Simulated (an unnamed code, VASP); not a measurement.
**Two plane-wave programs on Os4C**

Contents of INCAR:

```
SYSTEM = Os4C
ALGO = Normal
DIPOL = 0.5 0.5 0.511
EDIFF = 1E-7
ENCUT = 520
GGA = PS
IDIPOL = 3
ISIF = 2
ISMEAR = 0
LASPH = .True.
LCHARG = .False.
LDIPOL = .True.
LREAL = .False.
LWAVE = .False.
NBANDS = 26
NELM = 100
PREC = Accurate
SIGMA = 0.1
```

Contents of KPOINTS:

```
k-points
0
Gamma
  12 12 1
  0 0 0
```

File POSCAR:

```
Os4C
1.0
    2.7013757170      0.0000000000      0.0000000000
   -1.3506878585      2.3394599961      0.0000000000
    0.0000000000      0.0000000000     25.6169921102
Os C
4 1
Direct
    0.6666666667      0.3333333333      0.3318110090
    0.3333333333      0.6666666667      0.4179126102
    0.0000000000      0.0000000000      0.5048642366
    0.6666666667      0.3333333333      0.5874816957
    1.0000000000      1.0000000000      0.7125504360
```

Input for the unnamed code:

```yaml
crystal:
  lattice:
    - [2.701375717, 0.0, 0.0]
    - [-1.3506878585, 2.3394599961, 0.0]
    - [0.0, 0.0, 25.6169921102]
  atoms:
    - { symbol: Os, position: [0.6666666667, 0.3333333333, 0.331811009] }
    - { symbol: Os, position: [0.3333333333, 0.6666666667, 0.4179126102] }
    - { symbol: Os, position: [0.0, 0.0, 0.5048642366] }
    - { symbol: Os, position: [0.6666666667, 0.3333333333, 0.5874816957] }
    - { symbol: C, position: [1.0, 1.0, 0.712550436] }
basis:
  ecutwfc: 420
kpoints:
  mp_grid: { grid: [12, 12, 1] }
hamiltonian:
  xc: pbesol
scf:
  occupations: { method: gaussian, width: 0.1 }
output:
  forces: true
  stress: true
  eigenvalues: true
efield:
  axis: 3
  dipole_correction: true
```

Alike in both runs: task single point; functional PBEsol; k mesh 12 × 12 × 1; occupations gaussian, width 0.1 eV; no spin polarisation.

```csv
,VASP,unnamed code
version,VASP 6.6.1,unnamed code
potentials or method,"VASP PAW PBE potentials, release 64 (Os, C)","scalar-relativistic, plane waves, PAW"
plane-wave cutoff (eV),520,420
valence electrons in the cell,36,68
```

```csv
,VASP,unnamed code,unnamed code less VASP
gap on the k mesh at the Fermi level (eV),none,none,-
rms of the force components (eV/Å),0.499,0.497,-0.0027
```

Atom by atom the forces differ by 0.008 eV/Å (rms over components). A gap of «none» marks a metal or a gap that the smearing closes. The two sets of potentials don't hold the same shells in valence.

Caveats: the PAW data sets were made with another functional, which shifts forces and pressure a little (VASP). Spin-orbit coupling is left out, which matters for the levels of Os.
